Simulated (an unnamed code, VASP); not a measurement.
# BN: VASP beside the unnamed code, part 2 of 2

Aim: how closely do two programs agree when they are given the same cell, functional and k mesh? The cell is taken from a series of runs on this material, whose earlier steps may have relaxed, scaled, displaced or heated it; both programs get it as it stands.

VASP 6.6.1 and the unnamed code.

So far: The starting structure; VASP: zone-centre phonons, PBE, pair 1.

## Step 3: unnamed code: zone-centre phonons, PBE, pair 1

Level of this step: the unnamed code beside VASP: Kohn-Sham DFT, plane waves, PBE (unnamed code).

The unnamed code runs on its PAW soft_1 files.

The same cell, functional and mesh now go to the unnamed code, which takes its cutoff from its data sets.

File input.yaml:

```yaml
crystal:
  lattice:
    - [0.0, 1.7758019737, 1.8275021272]
    - [1.7758019737, 0.0, 1.8275021272]
    - [1.7758019737, 1.7758019737, 0.0]
  atoms:
    - { symbol: B, position: [0.0, 0.0, 0.0] }
    - { symbol: "N", position: [0.25, 0.25, 0.25] }
kpoints:
  mp_grid: { grid: [12, 12, 12] }
hamiltonian:
  xc: pbe
  pseudopotentials: { kind: paw, paw: { folder: soft_1 } }
scf:
  occupations: { method: fixed }
output:
  eigenvalues: true
phonons:
  method: dfpt
  dielectric: true
  rigid_motions: translations
```

Command:

```
dft run input.yaml --threads 4 --pin off --max-ram 10240MiB --backend cpu --events-out ev --progress --plain --runs-dir out
```

Numbers of over 12 decimals in the logs are rounded to 6 here.

What it wrote:

```text
Engine: dft, x86_64-unknown-linux-gnu
Pseudopotentials: kind: paw
Pseudopotential: B, paw, valence charge 3, recommended cutoff 420 eV (normal), soft_1/B.paw
Pseudopotential: N, paw, valence charge 5, recommended cutoff 420 eV (normal), soft_1/N.paw
Functional definition: PBE
  parameter kappa = 0.804
  parameter beta = 0.066725
  exchange = pbe_x(kappa = kappa, mu = beta*pi^2/3)
  correlation = pbe_c(beta = beta)
Crystal: 2 atoms, lattice volume = 11.526 Å³
Basis set: ecut = 420 eV, 247 PW (Γ), exchange–correlation on 36×36×36 points (8 copies of the dense FFT grid, shifted against one another)
Bands: 8, of which v1, the nominal top of the filled ones, is band 4 counted from 1 (3 counted from 0)
Symmetry: 8 space group operations
k-points: 868 of 1728 (irreducible under 1 space group operation, time reversal used)
Non-local potential: B, projectors of the file, l = 0: 2, l = 1: 2, l = 2: 1
Non-local potential: N, projectors of the file, l = 0: 2, l = 1: 2, l = 2: 1
PAW form: soft (Blöchl's): semilocal exchange-correlation on the pseudo side does not see the compensation charge
PAW one-centre angular grid: B, 110 points (default); XC on 64 Gauss nodes
PAW one-centre angular grid: N, 110 points (default); XC on 64 Gauss nodes
Initial density: superposition of atomic densities (chi_scale 0.1, normalization cell, long waves kept (reshape's long-wave potential 0.00 eV rms))
Initial wavefunctions: pseudopotential atomic-orbital guess
Functional: x = pbe(κ = 0.804, μ = 0.219515), c = pbe(β = 0.066725)
SCF iter   1: F=—  HF=-542.943104 eV  |F-HF|=—  |Δ(HF+E_count)|=         —  Δρ=1.51e-1  dr2=2.10e0  ethr=3.10e-3  ⟨swp⟩=3.9  Hψ=39205  notcnv=0  defer=1505
preconditioner: auto → none  [insulator: Δε(μ)=5.547 eV  Ē_g=20.678 eV  n_scr=0 (ndim 8)  ℏωp=30.9 eV  f_vac=0.000  ε∞_Penn≈3.2]
SCF iter   2: F=—  HF=-542.308357 eV  |F-HF|=—  |Δ(HF+E_count)|=   6.35e-1  Δρ=6.50e-2  dr2=2.64e-1  ethr=3.10e-3  ⟨swp⟩=2.0  Hψ=20503  notcnv=0  defer=182
SCF iter   3: F=—  HF=-542.256330 eV  |F-HF|=—  |Δ(HF+E_count)|=   5.20e-2  Δρ=2.33e-2  dr2=3.73e-2  ethr=3.10e-3  ⟨swp⟩=3.0  Hψ=11308  notcnv=0  defer=1603
SCF iter   4: F=—  HF=-542.252981 eV  |F-HF|=—  |Δ(HF+E_count)|=   3.35e-3  Δρ=3.06e-3  dr2=3.74e-4  ethr=4.66e-4  ⟨swp⟩=3.0  Hψ=12162  notcnv=0  defer=1726
SCF iter   5: F=—  HF=-542.253127 eV  |F-HF|=—  |Δ(HF+E_count)|=   1.46e-4  Δρ=2.77e-4  dr2=4.26e-6  ethr=4.67e-6  ⟨swp⟩=3.0  Hψ=11597  notcnv=0  defer=1734
SCF iter   6: F=—  HF=-542.253126 eV  |F-HF|=—  |Δ(HF+E_count)|=   4.85e-7  Δρ=1.84e-5  dr2=9.53e-9  ethr=5.33e-8  ⟨swp⟩=2.7  Hψ=10793  notcnv=0  defer=29
SCF iter   7: F=—  HF=-542.253126 eV  |F-HF|=—  |Δ(HF+E_count)|=   1.51e-7  Δρ=1.94e-6  dr2=3.60e-10  ethr=1.19e-10  ⟨swp⟩=2.0  Hψ=10403  notcnv=0  defer=12
SCF iter   8: F=-542.253126 eV  HF=-542.253126 eV  |F-HF|=2.27e-13  |Δ(HF+E_count)|=  7.20e-11  Δρ=1.10e-7  dr2=7.67e-13  ethr=1.25e-12  ⟨swp⟩=6.4  Hψ=35088  notcnv=0
SCF 1 converged in 8 iterations: F = -542.253126 eV  dr2 = 7.67e-13
  greatest PAW one-centre occupation: 0.791 electrons in one spin orbital (limit 2), on the N atom at site 1 (counted from 0), in its partial waves of l = 0
NSCF: frozen V_eff on 3 k-points
DFPT response loops at Γ: preconditioner auto → none (the input reference at scf.mixing.eps_inf says where Resta's filter doesn't serve); β = 0.50; Broyden in place of MSR1
SCF converged after 8 iterations
Free energy (F): -542.253126 eV
Harris-Foulkes:  -542.253126 eV  (|F-HF|=2.27e-13)
Internal energy: -542.253126 eV  (E = F + TS)
E sigma→0 (E₀):  -542.253126 eV
Fermi energy:    11.668249 eV
--- Per-component energies (eV) ---
  E_band       = 28.568397
  E_kinetic    = 185.084175
  E_local      = -156.249844  (includes V_loc(G=0)·N_el)
  E_nonlocal   = 42.283597
  E_hartree    = 48.373270
  E_xc         = -93.578971
  E_vxc        = -115.751185  (∫ρ·V_xc dr)
  E_paw        = -206.817041  (= ΣΔE_a)
  E_vpaw       = -23.545762  (= ΣTr[D̂ρ^β])
  E_aug_tail   = 0.000887  (compensation charges beyond the density's cutoff)
  E_ewald      = -361.349198
  E_smearing   = -0.000000  (= −TS)
  E_closure    = 0.000000  (closes the sum)
  Σ components = -542.253126   (vs F -542.253126, Δ=0.00e0)
--- Band table (eV; the first three rows and the last of 868) ---
  k-point 0: bands = ["-8.9451", "11.3656", "11.6682", "11.6682", "20.4483", "20.4483", "20.6538", "22.2809"]
  k-point 1: bands = ["-8.7724", "10.6166", "11.2949", "11.4943", "20.6434", "20.7340", "20.9691", "22.8309"]
  k-point 2: bands = ["-8.2607", "8.5032", "10.7956", "11.0710", "20.9925", "21.4100", "21.6004", "24.1422"]
  k-point 867: bands = ["-4.6053", "0.6552", "9.3498", "9.8094", "21.6045", "22.5815", "22.6689", "27.0780"]
--- Phonons (Γ-DFPT): 4 representative perturbations + reference, on 868 of 1728 k-points (Σ response iterations 12) ---
  k mesh reduced under 1 symmetry operation, with k and −k counted as one. Each operation leaves every solved perturbation unchanged. A smaller set is not considered because the run solves the response to a homogeneous field
  ASR residual: 4.600e-5 → 0.000e0 eV/Å²; symmetrization residual: 8.104e-7 eV/Å²
  ASR residual per site (eV/Å²): 2.08e-6 4.60e-5
  Γ frequencies (cm⁻¹): 0.00 0.00 0.00 1053.95 1070.35 1070.35
  ε∞ (high-frequency dielectric tensor):
        4.541648     0.000000    -0.000000
        0.000000     4.541648    -0.000000
       -0.000000    -0.000000     4.679596
  ε⁰ (static dielectric tensor: ions relaxed, cell fixed):
        6.688185     0.000000    -0.000000
        0.000000     6.688185     0.000000
       -0.000000     0.000000     7.085643
  ε⁰ − ε∞ (ionic part):
        2.146537     0.000000    -0.000000
        0.000000     2.146537     0.000000
       -0.000000     0.000000     2.406047
  softest optical mode at Γ: 1053.95 cm⁻¹; the repairs (sum rule, projections) moved no ω² at Γ by more than (1.01 cm⁻¹)²
  Born effective charges Z* (e; rows j = field, columns β = displacement):
    site 0:
         1.87471   -0.00000   -0.00000
         0.00000    1.87471   -0.00000
        -0.00000   -0.00000    1.95438
    site 1:
        -1.87471    0.00000    0.00000
        -0.00000   -1.87471    0.00000
         0.00000    0.00000   -1.95438
  Z* charge neutrality: 5.620e-7 e pre-enforcement
  k-mesh period / interband length: 30.1 Å / 1.29 Å = 23.27 at k = (0.0000, 0.0000, 0.0000), direct gap 8.780 eV — 14 or more, which is no proof of convergence
  optical modes at Γ without the LO–TO term, one row a degenerate level:
      ω (cm⁻¹)  modes    IR ((D/Å)²/amu)
       1053.95      1            14.4430
       1070.35      2            26.5789
  optical modes at Γ + LO–TO along q̂ = [1.0000, 0.0000, 0.0000]:
      ω (cm⁻¹)  modes    IR ((D/Å)²/amu)
       1053.95      1            14.4430
       1070.35      1            13.2894
       1298.89      1            13.2894
  optical modes at Γ + LO–TO along q̂ = [0.0000, 1.0000, 0.0000]:
      ω (cm⁻¹)  modes    IR ((D/Å)²/amu)
       1053.95      1            14.4430
       1070.35      1            13.2894
       1298.89      1            13.2894
  optical modes at Γ + LO–TO along q̂ = [0.0000, 0.0000, 1.0000]:
      ω (cm⁻¹)  modes    IR ((D/Å)²/amu)
       1070.35      2            26.5789
       1296.89      1            14.4430
```

The job ended after 31 s (4 threads of Intel Xeon at 2.50GHz (Skylake/Cascade Lake), shared host; peak memory 0.59 GiB).

## Step 4: Differences

Known differences besides the potentials themselves: fixed occupations in the unnamed code, narrow Gaussian smearing in VASP; the cutoff is 420 eV in the unnamed code and 600 eV in VASP. Total energies have different zeros and are not compared.

The two programs side by side:

| quantity | unnamed code | VASP | difference |
| --- | --- | --- | --- |
| ε∞ xx | 4.54 | 4.54 | +0.02 % |
| ε∞ yy | 4.54 | 4.54 | +0.02 % |
| ε∞ zz | 4.68 | 4.68 | +0.01 % |
| Born charge of B1 (mean of the diagonal) (e) | 1.90 | 1.90 | 0.00 |
| Born charge of N2 (mean of the diagonal) (e) | -1.90 | -1.90 | 0.00 |
| optical mode 1 (cm⁻¹) | 1054.0 | 1059.1 | -0.48 % |
| optical mode 2 to 3 (cm⁻¹) | 1070.3 | 1074.8 | -0.41 % |

Modes are paired by rising frequency, not by their patterns, so a pair may set unlike modes beside each other; they are those without the splitting of longitudinal modes.

## Step 5: VASP: zone-centre phonons, PBE, pair 2

Second derivatives magnify differences that forces hide, and they need a tight electronic threshold. The cell compared in this pair holds 11.71 Å³, against 11.53 Å³ for the pair before.

File INCAR:

```
SYSTEM = BN
PREC = Accurate
ENCUT = 600
EDIFF = 1E-08
NELM = 120
ISMEAR = 0
SIGMA = 0.01
LREAL = .FALSE.
ALGO = Normal
GGA = PE
NBANDS = 10
LORBIT = 11
LWAVE = .FALSE.
LCHARG = .FALSE.
ISIF = 2
IBRION = 8
LEPSILON = .TRUE.
LASPH = .TRUE.
GGA_COMPAT = .FALSE.
EFERMI = MIDGAP
KPAR = 2
```

File POSCAR:

```
BN
1.0
    0.0000000000      1.7939224020      1.8197836950
    1.7939224020      0.0000000000      1.8197836950
    1.7939224020      1.7939224020      0.0000000000
B N
1 1
Direct
    0.0000000000      0.0000000000      0.0000000000
    0.2500000000      0.2500000000      0.2500000000
```

File KPOINTS:

```
Automatic mesh
0
Gamma
12 12 12
0 0 0
```

Potentials, in the order of the species: B and N (PBE family, release 64).

Command:

```
mpirun -np 2 vasp_std
```

What it wrote:

```text
[... set-up lines as in an earlier step ...]
 entering main loop
       N       E                     dE             d eps       ncg     rms          rms(c)
DAV:   1     0.139154931224E+02    0.13915E+02   -0.55332E+03  3348   0.897E+02
DAV:   2    -0.178354441720E+02   -0.31751E+02   -0.30654E+02  3908   0.197E+02
DAV:   3    -0.184251377816E+02   -0.58969E+00   -0.58875E+00  3864   0.231E+01
DAV:   4    -0.184259777787E+02   -0.84000E-03   -0.83997E-03  3588   0.930E-01
[...]
DAV:  11    -0.174471867547E+02   -0.49177E-05   -0.84395E-06  3788   0.257E-02    0.934E-03
DAV:  12    -0.174471867881E+02   -0.33360E-07   -0.15737E-06  3722   0.968E-03    0.641E-04
DAV:  13    -0.174471867880E+02    0.13051E-09   -0.26324E-08  3650   0.170E-03
   1 F= -.17447187E+02 E0= -.17447187E+02  d E =0.000000E+00
 Linear response reoptimize wavefunctions to high precision
DAV:   1    -0.174471868050E+02   -0.16987E-07   -0.26461E-09  3604   0.475E-04
DAV:   2    -0.174471868049E+02    0.25011E-11   -0.10559E-11  1970   0.382E-05
 Linear response G [H, r] |phi>, progress :
  Direction:   1
[...]
RMM:  11    -0.230811073881E+00   -0.53573E-08   -0.13887E-08 14202   0.260E-05    0.102E-07
 first order change of Fermi-energy   0.85322E-04
 force on displaced ion       2 direction 1 : -24.868   0.000   0.000
 Born effective charge ion    2 direction 1 :  -1.891   0.000   0.000
 Linear response progress:
  Degree of freedom:   4/  4
       N       E                     dE             d eps       ncg     rms          rms(c)
RMM:   1    -0.231712619260E+00   -0.23171E+00    0.13318E-01 11597   0.337E+00
RMM:   2    -0.227404278849E+00    0.43083E-02   -0.24572E-03  8528   0.548E-01    0.226E-01
RMM:   3    -0.228542385976E+00   -0.11381E-02   -0.39477E-04  8296   0.162E-01    0.122E-01
RMM:   4    -0.230732192619E+00   -0.21898E-02   -0.38095E-04  7998   0.161E-01    0.248E-02
[...]
RMM:   9    -0.230809030401E+00    0.13895E-06   -0.25598E-09  9506   0.704E-05    0.306E-06
RMM:  10    -0.230809040776E+00   -0.10375E-07   -0.23831E-09  8927   0.285E-05    0.118E-06
RMM:  11    -0.230809048682E+00   -0.79056E-08   -0.17244E-09  8343   0.280E-05    0.185E-07
 first order change of Fermi-energy   0.45058E+01
 force on displaced ion       2 direction 3 :  -0.000  -0.000 -24.477
 Born effective charge ion    2 direction 3 :   0.000   0.000  -1.930
 Born effective charges drift removed
 Linear response finished
```

From OUTCAR (step 5):

```text
  Total        0.6781407      0.6781407      0.0160830      0.0000000     -0.0000000      0.0000000
  in kB       92.7626880     92.7626880      2.1999891      0.0000000     -0.0000000      0.0000000
  external PRESSURE =      62.5751217 kB  Pullay stress =       0.0000000 kB

 POSITION                                       TOTAL-FORCE (eV/Angst)
 -----------------------------------------------------------------------------------
      0.00000      0.00000      0.00000        -0.000000     -0.000000      0.000000
      0.89696      0.89696      0.90989         0.000000      0.000000     -0.000000
 -----------------------------------------------------------------------------------
    total drift:                               -0.000000     -0.000000      0.000001

 MACROSCOPIC STATIC DIELECTRIC TENSOR (including local field effects in DFT)
 ------------------------------------------------------
           4.575954     0.000000     0.000000
           0.000000     4.575954    -0.000000
           0.000000    -0.000000     4.644602
 ------------------------------------------------------

 MACROSCOPIC STATIC DIELECTRIC TENSOR IONIC CONTRIBUTION
 ------------------------------------------------------
           2.221176    -0.000000     0.000000
          -0.000000     2.221176     0.000000
           0.000000     0.000000     2.352440
 ------------------------------------------------------

[... 1 part as in an earlier step ...]

[... 1 further part left out ...]
```

## Step 6: unnamed code: zone-centre phonons, PBE, pair 2

The same cell, functional and mesh now go to the unnamed code, which takes its cutoff from its data sets.

The cell is taken from a series of runs on this material, whose earlier steps may have relaxed, scaled, displaced or heated it; both programs get it as it stands.

input.yaml, the sections that differ from step 3:

```yaml
crystal:
  lattice:
    - [0.0, 1.793922402, 1.819783695]
    - [1.793922402, 0.0, 1.819783695]
    - [1.793922402, 1.793922402, 0.0]
  atoms:
    - { symbol: B, position: [0.0, 0.0, 0.0] }
    - { symbol: "N", position: [0.25, 0.25, 0.25] }
# kpoints, hamiltonian, scf, output, phonons: as in step 3
```

Command:

```
dft run input.yaml --threads 4 --pin off --max-ram 10240MiB --backend cpu --events-out ev --progress --plain --runs-dir out
```

What it wrote:

```text
[...]
Crystal: 2 atoms, lattice volume = 11.713 Å³
Basis set: ecut = 420 eV, 255 PW (Γ), exchange–correlation on 36×36×36 points (8 copies of the dense FFT grid, shifted against one another)
Bands: 8, of which v1, the nominal top of the filled ones, is band 4 counted from 1 (3 counted from 0)
Symmetry: 8 space group operations
k-points: 868 of 1728 (irreducible under 1 space group operation, time reversal used)
[...]
optical modes at Γ + LO–TO along q̂ = [1.0000, 0.0000, 0.0000]:
      ω (cm⁻¹)  modes    IR ((D/Å)²/amu)
[...]
optical modes at Γ + LO–TO along q̂ = [0.0000, 1.0000, 0.0000]:
      ω (cm⁻¹)  modes    IR ((D/Å)²/amu)
[...]
1048.06      1            13.5596
       1279.80      1            13.5596
  optical modes at Γ + LO–TO along q̂ = [0.0000, 0.0000, 1.0000]:
      ω (cm⁻¹)  modes    IR ((D/Å)²/amu)
       1048.06      2            27.1192
       1278.48      1            14.1360
[key lines of the parts left out:]
SCF converged after 8 iterations
Free energy (F): -542.273532 eV
Fermi energy:    11.352732 eV
```

Wall time 30 s (4 threads of Intel Xeon at 2.50GHz (Skylake/Cascade Lake), shared host); peak memory 0.6 GiB.

## Step 7: Comparison

Both answers:

| quantity | unnamed code | VASP | difference |
| --- | --- | --- | --- |
| ε∞ xx | 4.58 | 4.58 | +0.03 % |
| ε∞ yy | 4.58 | 4.58 | +0.03 % |
| ε∞ zz | 4.65 | 4.64 | +0.02 % |
| Born charge of B1 (mean of the diagonal) (e) | 1.91 | 1.90 | 0.00 |
| Born charge of N2 (mean of the diagonal) (e) | -1.91 | -1.90 | 0.00 |
| optical mode 1 (cm⁻¹) | 1039.4 | 1044.5 | -0.49 % |
| optical mode 2 to 3 (cm⁻¹) | 1048.1 | 1052.8 | -0.45 % |

Modes are paired by rising frequency, not by their patterns, so a pair may set unlike modes beside each other; they are those without the splitting of longitudinal modes.

## Step 8: What came out

```
r.m.s. difference of the optical zone-centre modes, each program's sorted by frequency (zone-centre phonons, PBE, pair 1) : 4.7 cm⁻¹
r.m.s. difference of the optical zone-centre modes, each program's sorted by frequency (zone-centre phonons, PBE, pair 2) : 4.9 cm⁻¹
```

**Reading.** The r.m.s. difference of the optical zone-centre modes, each program's sorted by frequency is 4.7 cm⁻¹ (zone-centre phonons, PBE, pair 1). How closely two codes agree says nothing of how well the functional describes the real material.

[Lines on the potential files, build, host, timing and source positions are cut from VASP's logs without a mark.]

[Logs are printed without paths, hosts, clocks, repeated set-up lines and the standing remarks that a program may print on its own settings, such as how far it seeks lower states.]

[Hosts, paths, dates, database ids (printed as entryN), source tags and the programs' standing remarks are cut or masked in the printed files.]

[VASP runs that did not converge can be left out without a line of their own.]
